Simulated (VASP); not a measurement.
Wanted: the native input for a VASP 6.6.1 run.

```yaml
Task: single point
Functional: PBE
Potentials_or_basis: VASP PAW PBE potentials, release 64 (O, Cd, Mo_sv)
Cutoff: 520 eV
k_mesh: 3 × 3 × 3
Occupations: fermi-dirac, width 0.1 eV
Spin: no spin polarisation
Dipole_correction: no
Further_INCAR_settings: ALGO = Fast; EDIFF = 1e-06; NBANDS = 55
```

The structure of CdMo2O8 (a cell with a defect) lies in POSCAR:

```
CdMo2O8
1.0
    0.0000000000      5.1809030000      0.0000002300
    5.1809030000      0.0000000000      0.0000002300
    2.5904517500      2.5904517500     -5.6067997700
O Cd Mo
8 1 2
Direct
    0.2462383556      0.3285610704      0.8143536990
    0.0746442190      0.1732005904      0.3236773438
    0.9417055403      0.8575103720      0.8144108228
    0.6038995078      0.5037604008      0.3236698882
    0.4975911159      0.9266863913      0.6767115794
    0.6726221592      0.0595848180      0.1861450758
    0.8279999176      0.3971528240      0.6767370759
    0.1434418880      0.7547664003      0.1862101822
    0.2509875702      0.7501627139     -0.4997044454
    0.0010031258      0.0001212332      0.0002775202
    0.7510490505      0.2502612535      0.5001118901
```

One way to write it, as run:

INCAR

```
SYSTEM = CdMo2O8
PREC = Accurate
ENCUT = 520
EDIFF = 1E-6
ISMEAR = -1
SIGMA = 0.1
LREAL = .False.
LASPH = .True.
NELM = 60
ALGO = Fast
ISIF = 2
LWAVE = .False.
LCHARG = .False.
GGA = PE
NBANDS = 55
```

KPOINTS

```
regular mesh
0
Gamma
  3 3 3
  0 0 0
```

Potentials or basis: VASP PAW PBE potentials, release 64 (O, Cd, Mo_sv).

Run with:

```console
$ cat potpaw_PBE.64/O/POTCAR potpaw_PBE.64/Cd/POTCAR potpaw_PBE.64/Mo_sv/POTCAR > POTCAR
$ mpirun -np 1 vasp_std > vasp.out
```

Results of the run:

The pressure is 2.4 GPa and the largest force is 0.083 eV/Å. The band gap on the k mesh is none (metal or under the smearing width).

Caveat: the k mesh is coarse (spacing up to 0.45 Å⁻¹), so the values aren't converged.

It took 100 s on 1 thread of Intel(R) Xeon(R) Platinum 8488C (Sapphire Rapids), on a shared host, peak memory 0.32 GiB.
